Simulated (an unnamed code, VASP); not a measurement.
# Cross-check of Mg2Si between VASP and the unnamed code

One calculation is typed for both programs; each brings its own data sets. How far apart do they land? The cell is taken from a series of runs on this material, whose earlier steps may have relaxed, scaled, displaced or heated it; both programs get it as it stands.

Main program and level: unnamed code; plane waves, with VASP 6.6.1 beside it; HSE06.

## (1) The starting structure

Symmetry: Fm-3m, No. 225, cubic system. Conventional cell: a = 6.364 Å, b = 6.364 Å, c = 6.364 Å, α = 90.00°, β = 90.00°, γ = 90.00°. Nearest to Mg lie 4 Si at 2.76 Å. Nearest to Si lie 8 Mg at 2.76 Å. Farther neighbours are not listed.

Coordinates:

```cif
data_structure
_symmetry_space_group_name_H-M 'Fm-3m'
_symmetry_Int_Tables_number 225
_cell_length_a 6.3635
_cell_length_b 6.3635
_cell_length_c 6.3635
_cell_angle_alpha 90.000
_cell_angle_beta 90.000
_cell_angle_gamma 90.000
_cell_volume 257.69
loop_
_atom_site_label
_atom_site_type_symbol
_atom_site_symmetry_multiplicity
_atom_site_Wyckoff_symbol
_atom_site_fract_x
_atom_site_fract_y
_atom_site_fract_z
_atom_site_occupancy
Mg1 Mg 8 c 0.25000 0.75000 0.75000 1
Si1 Si 4 a 0.00000 0.00000 0.00000 1
```

## (2) VASP: single point, HSE06

With cell and atoms fixed, the geometry can't cause a difference; cores, projectors, grids and the points listed under the comparison can.

Lines of VASP's logs that name or quote its potential files are left out.

The run reads the wave functions of an earlier VASP run, which isn't shown here.

Input file INCAR:

```
SYSTEM = Mg2Si
PREC = Accurate
ENCUT = 400
EDIFF = 1E-06
NELM = 100
ISMEAR = 0
SIGMA = 0.01
LREAL = .FALSE.
ALGO = Normal
LHFCALC = .TRUE.
AEXX = 0.25
GGA = PE
HFSCREEN = 0.208
LASPH = .TRUE.
NBANDS = 10
PRECFOCK = Fast
LORBIT = 11
LWAVE = .FALSE.
LCHARG = .FALSE.
KPAR = 8
ISIF = 2
```

Input file POSCAR:

```
Mg2Si
1.0
    0.0000000000      3.1817634782      3.1817634782
    3.1817634782      0.0000000000      3.1817634782
    3.1817634782      3.1817634782      0.0000000000
Mg Si
2 1
Direct
    0.2500000000      0.2500000000      0.2500000000
    0.7500000000      0.7500000000      0.7500000000
    0.0000000000      0.0000000000      0.0000000000
```

Input file KPOINTS:

```
Automatic mesh
0
Gamma
4 4 4
0 0 0
```

Potentials, in the order of the species: Mg and Si (PBE family, release 64).

The run is started by

```console
$ mpirun -np 8 vasp_std
```

Numbers of over 12 decimals in the logs are rounded to 6 here.

Log:

```text
[banner, memory and clock lines left out]
running    8 mpi-ranks, on    1 nodes
 distrk:  each k-point on    1 cores,    8 groups
 distr:  one band on    1 cores,    1 groups

 POSCAR found type information on POSCAR MgSi
 POSCAR found :  2 types and       3 ions
|                                                                             |
|           W    W    AA    RRRRR   N    N  II  N    N   GGGG   !!!           |
|           W    W   A  A   R    R  NN   N  II  NN   N  G    G  !!!           |
|           W    W  A    A  R    R  N N  N  II  N N  N  G       !!!           |
|           W WW W  AAAAAA  RRRRR   N  N N  II  N  N N  G  GGG   !            |
|           WW  WW  A    A  R   R   N   NN  II  N   NN  G    G                |
|           W    W  A    A  R    R  N    N  II  N    N   GGGG   !!!           |
|                                                                             |
|     For optimal performance we recommend to set                             |
|       NCORE = 2 up to number-of-cores-per-socket                            |
|     NCORE specifies how many cores store one orbital (NPAR=cpu/NCORE).      |
|     This setting can greatly improve the performance of VASP for DFT.       |
|     The default, NCORE=1 might be grossly inefficient on modern             |
|     multi-core architectures or massively parallel machines. Do your        |
|     Unfortunately you need to use the default for GW and RPA                |
|     calculations (for HF NCORE is supported but not extensively tested      |
|     yet).                                                                   |
|                                                                             |

 LDA part: xc-table for (Slater+PW92), standard interpolation
 found WAVECAR, reading the header
 POSCAR, INCAR and KPOINTS ok, starting setup
 FFT: planning ... GRIDC
 FFT: planning ... GRID_SOFT
 FFT: planning ... GRID
 reading WAVECAR
 the WAVECAR file was read successfully
 initial charge from wavefunction
 entering main loop
       N       E                     dE             d eps       ncg     rms          rms(c)
DAV:   1    -0.974400493780E+01   -0.97440E+01   -0.36369E-01   160   0.359E+00    0.243E+00
DAV:   2    -0.974615826734E+01   -0.21533E-02   -0.86757E-03   182   0.659E-01    0.157E+00
DAV:   3    -0.974580292998E+01    0.35534E-03   -0.20312E-04   192   0.955E-02    0.932E-01
DAV:   4    -0.974567293802E+01    0.12999E-03   -0.66403E-05   192   0.433E-02    0.542E-01
DAV:   5    -0.974562635236E+01    0.46586E-04   -0.20997E-05   190   0.258E-02    0.311E-01
DAV:   6    -0.974561015526E+01    0.16197E-04   -0.49126E-06   186   0.131E-02    0.179E-01
DAV:   7    -0.974560399329E+01    0.61620E-05   -0.15934E-06   136   0.775E-03    0.103E-01
DAV:   8    -0.974560168761E+01    0.23057E-05   -0.72962E-07    96   0.570E-03    0.585E-02
DAV:   9    -0.974560094756E+01    0.74004E-06   -0.30999E-07    84   0.391E-03
   1 F= -.97456009E+01 E0= -.97456009E+01  d E =-.323562E-15
```

Parts of OUTCAR (step 2):

```text
ion  position               nearest neighbor table
   1  0.250  0.250  0.250-   3 2.76   3 2.76   3 2.76   3 2.76   2 3.18   2 3.18   2 3.18   2 3.18
                             2 3.18   2 3.18
   2  0.750  0.750  0.750-   3 2.76   3 2.76   3 2.76   3 2.76   1 3.18   1 3.18   1 3.18   1 3.18
                             1 3.18   1 3.18
   3  0.000  0.000  0.000-   2 2.76   2 2.76   2 2.76   1 2.76   1 2.76   1 2.76   2 2.76   1 2.76

  LATTYP: Found a face centered cubic cell.
 ALAT       =     6.3635269564

 Subroutine GETGRP returns: Found 48 space group operations
 (whereof 48 operations were pure point group operations)

The static configuration has the point symmetry O_h .

 Found      8 irreducible k-points:

   k-points           NKPTS =      8   k-points in BZ     NKDIM =     64   number of bands    NBANDS=     10

   dimension x,y,z NGX =    30 NGY =   30 NGZ =   30
   dimension x,y,z NGXF=    60 NGYF=   60 NGZF=   60

   ENCUT  =  400.0 eV  29.40 Ry    5.42 a.u.   7.34  7.34  7.34*2*pi/ulx,y,z

   NELECT =       8.0000    total number of electrons

 k-points in reciprocal lattice and weights: Automatic mesh
   0.00000000  0.00000000  0.00000000       0.016
   0.25000000  0.00000000  0.00000000       0.125
   0.50000000  0.00000000  0.00000000       0.062
   0.25000000  0.25000000  0.00000000       0.094
   0.50000000  0.25000000  0.00000000       0.375
  -0.25000000  0.25000000  0.00000000       0.188
   0.50000000  0.50000000  0.00000000       0.047
  -0.25000000  0.50000000  0.25000000       0.094

  exchange ACFDT corr.  =         0.00000000  see jH, gK, PRB 81, 115126

 average (electrostatic) potential at core
       1 -34.0139       2 -34.0139       3 -81.0617

 E-fermi :   3.3842

 k-point     1 :       0.0000    0.0000    0.0000
  band No.  band energies     occupation
      1      -6.8667      2.00000
      2       3.3318      2.00000
      3       3.3318      2.00000
      4       3.3318      2.00000
      5       5.8101      0.00000
      6       6.4435      0.00000
      7       6.4435      0.00000
      8       6.4435      0.00000
      9       9.7225      0.00000
    ...

 k-point     2 :       0.2500    0.0000    0.0000
  band No.  band energies     occupation
      1      -6.2621      2.00000
      2       0.2831      2.00000
      3       2.8600      2.00000
      4       2.8600      2.00000
      5       5.5382      0.00000
      6       6.9264      0.00000
      7       6.9264      0.00000
      8       8.8812      0.00000
      9       9.0766      0.00000
    ...

 k-point     3 :       0.5000    0.0000    0.0000
  band No.  band energies     occupation
      1      -5.2652      2.00000
      2      -1.9478      2.00000
      3       2.5513      2.00000
      4       2.5513      2.00000
      5       5.1227      0.00000
      6       6.4242      0.00000
      7       6.4242      0.00000
      8       8.9956      0.00000
      9      12.2245      0.00000
    ...

  Total       -0.3675969     -0.3675969     -0.3675969     -0.0000000     -0.0000000      0.0000000
  in kB       -9.1421596     -9.1421596     -9.1421596     -0.0000000     -0.0000000      0.0000000
  external PRESSURE =      -9.1421596 kB  Pullay stress =       0.0000000 kB

  energy-cutoff  :      400.00
  volume of cell :       64.42
      direct lattice vectors                 reciprocal lattice vectors
     0.000000000  3.181763478  3.181763478    -0.157145559  0.157145559  0.157145559
     3.181763478  0.000000000  3.181763478     0.157145559 -0.157145559  0.157145559
     3.181763478  3.181763478  0.000000000     0.157145559  0.157145559 -0.157145559

 POSITION                                       TOTAL-FORCE (eV/Angst)
 -----------------------------------------------------------------------------------
      1.59088      1.59088      1.59088        -0.000000     -0.000000     -0.000000
      4.77265      4.77265      4.77265         0.000000      0.000000      0.000000
      0.00000      0.00000      0.00000        -0.000000     -0.000000      0.000000
 -----------------------------------------------------------------------------------
    total drift:                               -0.000000     -0.000000     -0.000000

  FREE ENERGIE OF THE ION-ELECTRON SYSTEM (eV)
  ---------------------------------------------------
  free  energy   TOTEN  =        -9.7456009476 eV

  energy  without entropy=       -9.7456009476  energy(sigma->0) =       -9.74560095

 total charge
# of ion       s       p       d       tot
------------------------------------------
    1        0.171   0.144   0.024   0.339
    2        0.171   0.144   0.024   0.339
    3        0.752   0.994   0.000   1.746
--------------------------------------------------
tot          1.094   1.281   0.049   2.424

[... 3 further parts left out ...]
```

The k-mesh is coarse for exact exchange; levels may shift by about 0.1 eV on a finer one.

(Continued in part 2 of 2.)

[Lines on the potential files, build, host, timing and source positions are cut from VASP's logs without a mark.]

[Logs are printed without paths, hosts, clocks, repeated set-up lines and the standing remarks that a program may print on its own settings, such as how far it seeks lower states.]

[Hosts, paths, dates, database ids (printed as entryN), source tags and the programs' standing remarks are cut or masked in the printed files.]

[VASP runs that did not converge can be left out without a line of their own.]
